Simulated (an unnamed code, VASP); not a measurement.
HCl: VASP beside the unnamed code

```xyz
4
Lattice="2.9125 -2.5265 0.0000 2.9125 2.5265 0.0000 0.0000 0.0000 5.3730" Properties=species:S:1:pos:R:3 pbc="T T T"
H     2.9125   -2.1172    4.4596
H     2.9125    2.1172    1.7731
Cl    2.9125   -1.2632    0.0000
Cl    2.9149    1.3659    2.7958
```

Change from the starting cell: one atom moved.

Alike in both runs: task single point; functional PBE; k mesh 6 × 6 × 4; occupations gaussian, width 0.02 eV; no spin polarisation.

|  | VASP | unnamed code |
| --- | --- | --- |
| version | VASP 6.6.1 | unnamed code |
| potentials or method | VASP PAW PBE potentials, release 64 (H, Cl) | scalar-relativistic, plane waves, PAW |
| plane-wave cutoff (eV) | 520 | 420 |
| valence electrons in the cell | 16 | 16 |

```tsv
	VASP	unnamed code	unnamed code less VASP
gap on the k mesh at the Fermi level (eV)	5.86	5.83	-0.030
least direct gap on the mesh (eV)	5.86	5.83	-0.030
pressure (GPa)	3.0	3.3	+0.33
largest component of the traceless stress (GPa)	2.02	2.25	+0.229
rms of the force components (eV/Å)	0.786	0.868	+0.0811
```

Atom by atom the forces differ by 0.083 eV/Å (rms over components).

Caveats: forces of over 1 eV/Å show positions far from the minimum, so gaps and moduli don't describe the material at rest. A k mesh can miss the band edges.

Cost of the runs:

|  | VASP | unnamed code |
| --- | --- | --- |
| wall time | not given | 6.2 s |
| run on | 1 core | 1 thread |
| processor | Intel Xeon 6975P-C (Granite Rapids) | not recorded |
| launch command | `mpirun -np 1 vasp_std > vasp.out` | `dft run input.yaml --threads 1 --pin off --max-ram 1331MiB --backend cpu --events-out ev --progress --plain --runs-dir out` |

Each time is that of a single run on a shared host, so it is rough. A time includes anything else that the run computed. The unnamed code was a development build.
